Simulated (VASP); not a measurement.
# Si (P6_3/mmc) in VASP: a series of runs

The runs below take Si through single point, relaxation of cell and atoms, with PBE.

Everything below comes from runs of VASP 6.6.1. Logs are shortened: lines on timing, memory, paths and dates and some standing lists are left out, and cuts for length are marked.

## (1) The cell of the first run

The structure is hexagonal, space group P6_3/mmc (No. 194). Conventional cell: a = 2.557 Å, b = 2.557 Å, c = 4.315 Å, α = 90.00°, β = 90.00°, γ = 120.00°. Si (site symmetry -6m2) has 12 Si at 2.56 to 2.61 Å within 3.4 Å.

## (2) Single point, PBE

File INCAR:

```
SYSTEM = Si
PREC = Accurate ; ENCUT = 520
EDIFF = 1E-6 ; ISMEAR = 1
SIGMA = 0.15 ; LREAL = .FALSE.
LASPH = .TRUE. ; NELM = 60
ALGO = Normal ; ISIF = 2
LWAVE = .FALSE. ; LCHARG = .FALSE.
GGA = PE ; NBANDS = 11
```

File KPOINTS:

```
Automatic mesh
0
G
  15 15 8
  0 0 0
```

File POSCAR:

```
Si
1.0
    2.5574679030      0.0000000000      0.0000000000
   -1.2787339515      2.2148321734      0.0000000000
    0.0000000000      0.0000000000      4.3146698522
Si
2
Direct
    0.3333333333      0.6666666667      0.2500000000
    0.6666666667      0.3333333333      0.7500000000
```

Potentials or basis: VASP PAW PBE potentials, release 64 (Si).

Run with:

```bash
cat potpaw_PBE.64/Si/POTCAR > POTCAR
mpirun -np 1 vasp_std > vasp.out
```

OUTCAR:

```text
SYSTEM = Si
   PREC = Accurate
   ENCUT = 520
   EDIFF = 1E-6
   ISMEAR = 1
   LREAL = .FALSE.
   LASPH = .TRUE.
   NELM = 60
   ISIF = 2
   GGA = PE

 ion  position               nearest neighbor table
   1  0.333  0.667  0.250-   2 2.61   2 2.61   2 2.61   2 2.61   2 2.61   2 2.61
   2  0.667  0.333  0.750-   1 2.61   1 2.61   1 2.61   1 2.61   1 2.61   1 2.61

  LATTYP: Found a hexagonal cell.
 ALAT       =     2.5574679030
 C/A-ratio  =     1.6870866090

  Lattice vectors:

 A1 = (   2.5574679030,   0.0000000000,   0.0000000000)
 A2 = (  -1.2787339515,   2.2148321734,   0.0000000000)
 A3 = (   0.0000000000,   0.0000000000,   4.3146698522)

Analysis of symmetry for initial positions (statically):
=====================================================================
 Subroutine PRICEL returns:
 Original cell was already a primitive cell.

 Routine SETGRP: Setting up the symmetry group for a
 hexagonal supercell.

 Subroutine GETGRP returns: Found 24 space group operations
 (whereof 12 operations were pure point group operations)
 out of a pool of 24 trial point group operations.

The static configuration has the point symmetry D_3d.
 The point group associated with its full space group is D_6h.

Analysis of symmetry for dynamics (positions and initial velocities):
=====================================================================
 Subroutine PRICEL returns:
 Original cell was already a primitive cell.

 Routine SETGRP: Setting up the symmetry group for a
 hexagonal supercell.

 Subroutine GETGRP returns: Found 24 space group operations
 (whereof 12 operations were pure point group operations)
 out of a pool of 24 trial point group operations.

The dynamic configuration has the point symmetry D_3d.
 The point group associated with its full space group is D_6h.

 Subroutine INISYM returns: Found 24 space group operations
 (whereof 12 operations are pure point group operations),
 and found     1 'primitive' translations

----------------------------------------------------------------------------------------

                                     Primitive cell

  volume of cell :      24.4399

  direct lattice vectors                    reciprocal lattice vectors
     2.557467903  0.000000000  0.000000000     0.391011750  0.225750739  0.000000000
    -1.278733952  2.214832173  0.000000000     0.000000000  0.451501478  0.000000000
     0.000000000  0.000000000  4.314669852     0.000000000  0.000000000  0.231767443

  length of vectors
     2.557467903  2.557467903  4.314669852     0.451501478  0.451501478  0.231767443

  position of ions in fractional coordinates (direct lattice)
     0.333333333  0.666666667  0.250000000
     0.666666667  0.333333333  0.750000000

  ion indices of the primitive-cell ions
   primitive index   ion index
                 1           1
                 2           2

----------------------------------------------------------------------------------------

 KPOINTS: Automatic mesh

Automatic generation of k-mesh.
 Grid dimensions read from file:
 generate k-points for:   15   15    8

 Generating k-lattice:

  Cartesian coordinates                     Fractional coordinates (reciprocal lattice)
     0.026067450  0.015050049  0.000000000     0.066666667  0.000000000  0.000000000
     0.000000000  0.030100099  0.000000000     0.000000000  0.066666667  0.000000000
     0.000000000  0.000000000  0.028970930     0.000000000  0.000000000  0.125000000

  Length of vectors
     0.030100099  0.030100099  0.028970930

  Shift w.r.t. Gamma in fractional coordinates (k-lattice)
     0.000000000  0.000000000  0.000000000

 Subroutine IBZKPT returns following result:
 ===========================================

 Found    135 irreducible k-points:

 Following reciprocal coordinates:
            Coordinates               Weight
  0.000000  0.000000  0.000000      1.000000
  0.066667  0.000000  0.000000      6.000000
  0.133333  0.000000  0.000000      6.000000
  0.200000  0.000000  0.000000      6.000000
  0.266667  0.000000  0.000000      6.000000
  0.333333 -0.000000  0.000000      6.000000
[... 16 lines left out ...]
  0.333333  0.200000  0.000000     12.000000
  0.400000  0.200000  0.000000      6.000000
 [... further k-points ...]
   k-points           NKPTS =    135   k-points in BZ     NKDIM =    135   number of bands    NBANDS=     11
   number of dos      NEDOS =    301   number of ions     NIONS =      2
   total plane-waves  NPLWV =  12800
   dimension x,y,z NGX =    20 NGY =   20 NGZ =   32
   dimension x,y,z NGXF=    40 NGYF=   40 NGZF=   64
   ions per type =               2
   NGX,Y,Z   is equivalent  to a cutoff of  13.00, 13.00, 12.33 a.u.
   NGXF,Y,Z  is equivalent  to a cutoff of  26.00, 26.00, 24.66 a.u.
 SYSTEM =  Si
   PREC   = accura    normal or accurate (medium, high low for compatibility)
   ISTART =      0    job   : 0-new  1-cont  2-samecut
   ICHARG =      2    charge: 1-file 2-atom 10-const
   ISPIN  =      1    spin polarized calculation?
   LNONCOLLINEAR =      F non collinear calculations
   LSORBIT =      F    spin-orbit coupling
   LASPH  =      T    aspherical Exc in radial PAW
   ENCUT  =  520.0 eV  38.22 Ry    6.18 a.u.   4.76  4.76  8.02*2*pi/ulx,y,z
   NELM   =     60;   NELMIN=  2; NELMDL= -5     # of ELM steps
   EDIFF  = 0.1E-05   stopping-criterion for ELM
   LREAL  =      F    real-space projection
   EDIFFG = 0.1E-04   stopping-criterion for IOM
   NSW    =      0    number of steps for IOM
   IBRION =     -1    ionic relax: 0-MD 1-quasi-New 2-CG
   NFREE  =      0    steps in history (QN), initial steepest desc. (CG)
   ISIF   =      2    stress and relaxation
   ISYM   =      2    0-nonsym 1-usesym 2-fastsym
   POTIM  = 0.5000    time-step for ionic-motion
   TEBEG  =    0.0;   TEEND  =   0.0 temperature during run
   PSTRESS=    0.0 pullay stress
   NELECT =       8.0000    total number of electrons
   NUPDOWN=      -1.0000    fix difference up-down
   EMIN   =  10.00;   EMAX   =-10.00  energy-range for DOS
   EFERMI =   0.00;   METHOD = LEGACY
   ISMEAR =     1;   SIGMA  =   0.15  broadening in eV -4-tet -1-fermi 0-gaus
   EFERMI_NEDOS =   21; number of points for ismear=-14 and -15
   IALGO  =     38    algorithm
   IMIX   =      4    mixing-type and parameters
     AMIX     =   0.40;   BMIX     =  1.00
     AMIX_MAG =   1.60;   BMIX_MAG =  1.00
  volume/ion in A,a.u.               =      12.22        82.46
  Fermi-wavevector in a.u.,A,eV,Ry     =   1.128250  2.132083 17.319506  1.272948
  Thomas-Fermi vector in A             =   2.264939
   LORBIT       =      0    0 simple, 1 ext, 2 COOP (PROOUT), +10 PAW based schemes
   GGA     = PE    functional components
   LHFCALC =     F    Hartree Fock is set to
   AEXX    =    0.0000 exact exchange contribution
   IVDW    =     0    specifies the selected vdW correction
   LEPSILON=     F    determine dielectric tensor
   LRPA    =     F    only Hartree local field effects (RPA)
 non-spin polarized calculation
 Methfessel and Paxton  Order N= 1 SIGMA  =   0.15
  energy-cutoff  :      520.00
  volume of cell :       24.44
 maximum number of plane-waves:       676
 NGX is ok and might be reduce to    20
   NGX =  9   NGY =  9   NGZ = 17

 number of electron       8.0000000 magnetization

 Free energy of the ion-electron system (eV)
  ---------------------------------------------------
  ext. energy  EPLUGINS =         0.00000000
  ---------------------------------------------------
  free energy    TOTEN  =        -9.61200698 eV

  energy without entropy =       -9.61341211  energy(sigma->0) =       -9.61247535

 E-fermi :  12.5211     XC(G=0): -11.8904

 val. band max:       12.5137670217   @ k =   0.4667   0.0000   0.0000
 cond. band min:      12.5294532464   @ k =   0.3333   0.1333   0.1250
 fundamental gap:      0.0156862247
 Fermi energy:        12.5210964393

 k-point     1 :       0.0000    0.0000    0.0000
  band No.  band energies     occupation
      1      -3.5585      2.00000
      2       3.9151      2.00000
      3       4.2900      2.00000
      4      22.6841      0.00000
      5      22.6841      0.00000
      6      23.5981      0.00000
      7      23.5981      0.00000
      8      24.0684      0.00000
      9      25.0612      0.00000
     10      27.2832      0.00000
     11      28.5161      0.00000

 k-point     2 :       0.0667    0.0000    0.0000
  band No.  band energies     occupation
      1      -3.4268      2.00000
      2       4.0439      2.00000
      3       4.4138      2.00000
      4      20.5379      0.00000
      5      21.4918      0.00000
      6      23.0951      0.00000
      7      25.0072      0.00000
      8      25.0173      0.00000
      9      25.0440      0.00000
     10      26.5094      0.00000
     11      27.1041      0.00000

 k-point     3 :       0.1333    0.0000    0.0000
  band No.  band energies     occupation
      1      -3.0321      2.00000
      2       4.4290      2.00000
      3       4.7851      2.00000
      4      17.5717      0.00000
      5      20.1600      0.00000
      6      22.1280      0.00000
      7      23.7051      0.00000
      8      24.2327      0.00000
      9      25.8125      0.00000
     10      26.0228      0.00000
     11      26.4687      0.00000

 k-point     4 :       0.2000    0.0000    0.0000
  band No.  band energies     occupation
      1      -2.3762      2.00000
      2       5.0653      2.00000
      3       5.4034      2.00000
      4      14.6471     -0.00000
      5      19.0369      0.00000
      6      20.7911      0.00000
      7      21.5347      0.00000
      8      21.8719      0.00000
      9      24.8279      0.00000
     10      26.2806      0.00000
     11      26.3404      0.00000

 k-point     5 :       0.2667    0.0000    0.0000
  band No.  band energies     occupation
      1      -1.4619      2.00000
      2       5.9403      2.00000
      3       6.2671      2.00000
      4      11.8884      2.00000
      5      18.1368      0.00000
      6      18.5235      0.00000
      7      19.2412      0.00000
      8      20.4368      0.00000
      9      24.0243      0.00000
     10      25.7661      0.00000
     11      26.2756      0.00000
[... 211 lines left out ...]
 k-point    21 :       0.2000    0.2000    0.0000
  band No.  band energies     occupation
      1      -0.0346      2.00000
      2       7.2647      2.00000
      3       7.6188      2.00000
      4      11.3672      2.00000
      5      11.4442      2.00000
      6      17.9477      0.00000
      7      17.9715      0.00000
      8      18.7042      0.00000
      9      20.0395      0.00000
     10      26.7089      0.00000
     11      27.8213      0.00000

 k-point    22 :       0.2667    0.2000    0.0000
  band No.  band energies     occupation
      1       1.2526      2.00000
      2       8.1158      2.00000
      3       8.8356      2.00000
      4       9.2830      2.00000
      5      10.8309      2.00000
      6      16.0014      0.00000
      7      16.0938      0.00000
      8      17.8792      0.00000
      9      18.8591      0.00000
     10      26.7547      0.00000
     11      29.4024      0.00000

 k-point    23 :       0.3333    0.2000    0.0000
  band No.  band energies     occupation
      1       2.7817      2.00000
      2       6.5350      2.00000
      3       9.7712      2.00000
      4      10.2548      2.00000
      5      10.7215      2.00000
      6      14.0139     -0.00000
      7      14.1150     -0.00000
      8      17.5095      0.00000
      9      18.3181      0.00000
     10      26.5229      0.00000
     11      30.4384      0.00000

 k-point    24 :       0.4000    0.2000    0.0000
  band No.  band energies     occupation
      1       4.3851      2.00000
      2       4.7285      2.00000
      3      10.0056      2.00000
      4      11.4126      2.00000
      5      11.4403      2.00000
      6      12.7040     -0.07091
      7      12.7519     -0.05183
      8      17.3901      0.00000
      9      18.1551      0.00000
     10      26.4361      0.00000
     11      31.2216      0.00000

 [... further k-points ...]
[... 5 lines left out ...]
  --------------------------------------------------------------------------------------
  -------------------------------------------------------------------------------------
  Total        3.0365589      3.0365589      3.0412728     -0.0000000      0.0000000      0.0000000
  in kB      199.0644460    199.0644460    199.3734706     -0.0000000      0.0000000      0.0000000
  external PRESSURE =     199.1674542 kB  Pullay stress =       0.0000000 kB

 VOLUME and BASIS-vectors are now :
 -----------------------------------------------------------------------------
  energy-cutoff  :      520.00
  volume of cell :       24.44
      direct lattice vectors                 reciprocal lattice vectors
     2.557467903  0.000000000  0.000000000     0.391011750  0.225750739  0.000000000
    -1.278733952  2.214832173  0.000000000     0.000000000  0.451501478  0.000000000
     0.000000000  0.000000000  4.314669852     0.000000000  0.000000000  0.231767443

 POSITION                                       TOTAL-FORCE (eV/Angst)
 -----------------------------------------------------------------------------------
     -0.00000      1.47655      1.07867         0.000000     -0.000000      0.000000
      1.27873      0.73828      3.23600        -0.000000      0.000000      0.000000
 -----------------------------------------------------------------------------------
    total drift:                                0.000000     -0.000000      0.000000

  FREE ENERGIE OF THE ION-ELECTRON SYSTEM (eV)
  ---------------------------------------------------
  free  energy   TOTEN  =        -9.6120069764 eV

  energy  without entropy=       -9.6134121088  energy(sigma->0) =       -9.61247535
```

Wall time 38 s (1 thread of Intel Xeon 8259CL, shared host); peak memory 0.15 GiB.

Results:

```yaml
Free_energy: -9.6120 eV
Pressure: 19.9 GPa
Band_gap_on_the_k_mesh: zero (band 4 reaches 22.68 eV, above the bottom of band 5 at 8.51 eV)
```

## (3) Single point, PBE

This run uses another cell than the first one, of 13.05 Å³/atom, 1.068 times its volume.

File INCAR:

```
ALGO = Normal
EDIFF = 1E-6
ENCUT = 520
GGA = PE
ISIF = 2
ISMEAR = 1
LASPH = T
LCHARG = T
LELF = T
LREAL = F
LVHAR = T
LWAVE = F
NBANDS = 11
NELM = 80
PREC = Accurate
SIGMA = 0.15
```

File KPOINTS:

```
k-points
0
Gamma
  15 15 8
```

File POSCAR:

```
Si
1.0
    2.6126848616      0.0000000000      0.0000000000
   -1.3063424308      2.2626514622      0.0000000000
    0.0000000000      0.0000000000      4.4158973357
Si
2
Direct
    0.3333333333      0.6666666667      0.2500000000
    0.6666666667      0.3333333333      0.7500000000
```

Potentials or basis: VASP PAW PBE potentials, release 64 (Si).

Run with:

```bash
cat potpaw_PBE.64/Si/POTCAR > POTCAR
mpirun -np 1 vasp_std > vasp.out
```

Run time: 38 s. Hardware: 1 thread of Intel Xeon 8259CL, shared host; peak memory 0.15 GiB.

The run converged. Its results:

- Free energy: -9.7651 eV
- Pressure: 10.0 GPa
- Band gap on the k mesh: zero (band 4 reaches 21.17 eV, above the bottom of band 5 at 7.57 eV)

Levels at points of the mesh, in eV from the Fermi level:
| k point | band 1 | band 2 | band 3 | band 4 | band 5 | band 6 | band 7 | band 8 | band 9 |
| --- | --- | --- | --- | --- | --- | --- | --- | --- | --- |
| (0.00, 0.00, 0.00) | -15.45 | -8.44 | -7.80 | 9.58 | 9.58 | 10.69 | 10.69 | 11.26 | 11.62 |
| (0.00, 0.00, 0.50) | -13.60 | -13.60 | 0.66 | 0.66 | 11.06 | 11.06 | 11.06 | 11.06 | 12.35 |

## (4) Single point, PBE

This run uses another cell than the first one, of 14.31 Å³/atom, 1.171 times its volume.

File INCAR:

```
ALGO = Normal ; EDIFF = 1E-6
ENCUT = 520 ; GGA = PE
ISIF = 2 ; ISMEAR = 1
LASPH = T ; LCHARG = F
LREAL = F ; LWAVE = F
NBANDS = 11 ; NELM = 80
PREC = Accurate ; SIGMA = 0.15
```

KPOINTS is that of step 3.

File POSCAR:

```
Si
1.0
    2.6900363994      0.0000000000      0.0000000000
   -1.3450181997      2.3296398590      0.0000000000
    0.0000000000      0.0000000000      4.5676785620
Si
2
Direct
    0.3333333333      0.6666666667      0.2500000000
    0.6666666667      0.3333333333      0.7500000000
```

Run with:

```bash
cat potpaw_PBE.64/Si/POTCAR > POTCAR
mpirun -np 1 vasp_std > vasp.out
```

Run time: 31 s. Hardware: 1 thread of Intel Xeon 8259CL, shared host; peak memory 0.16 GiB.

The run converged. Its results:

| Quantity | Value |
| --- | --- |
| Free energy | -9.8355 eV |
| Pressure | 0.0 GPa |
| Band gap on the k mesh | zero (band 4 reaches 19.19 eV, above the bottom of band 5 at 6.71 eV) |

Levels at points of the mesh, in eV from the Fermi level:
| k point | band 1 | band 2 | band 3 | band 4 | band 5 | band 6 | band 7 | band 8 | band 9 |
| --- | --- | --- | --- | --- | --- | --- | --- | --- | --- |
| (0.00, 0.00, 0.00) | -14.59 | -8.23 | -7.21 | 8.84 | 8.84 | 10.16 | 10.16 | 10.38 | 10.85 |
| (0.00, 0.00, 0.50) | -12.86 | -12.86 | 0.52 | 0.52 | 10.15 | 10.15 | 10.15 | 10.15 | 11.95 |

(Part 1 of 2 ends here.)
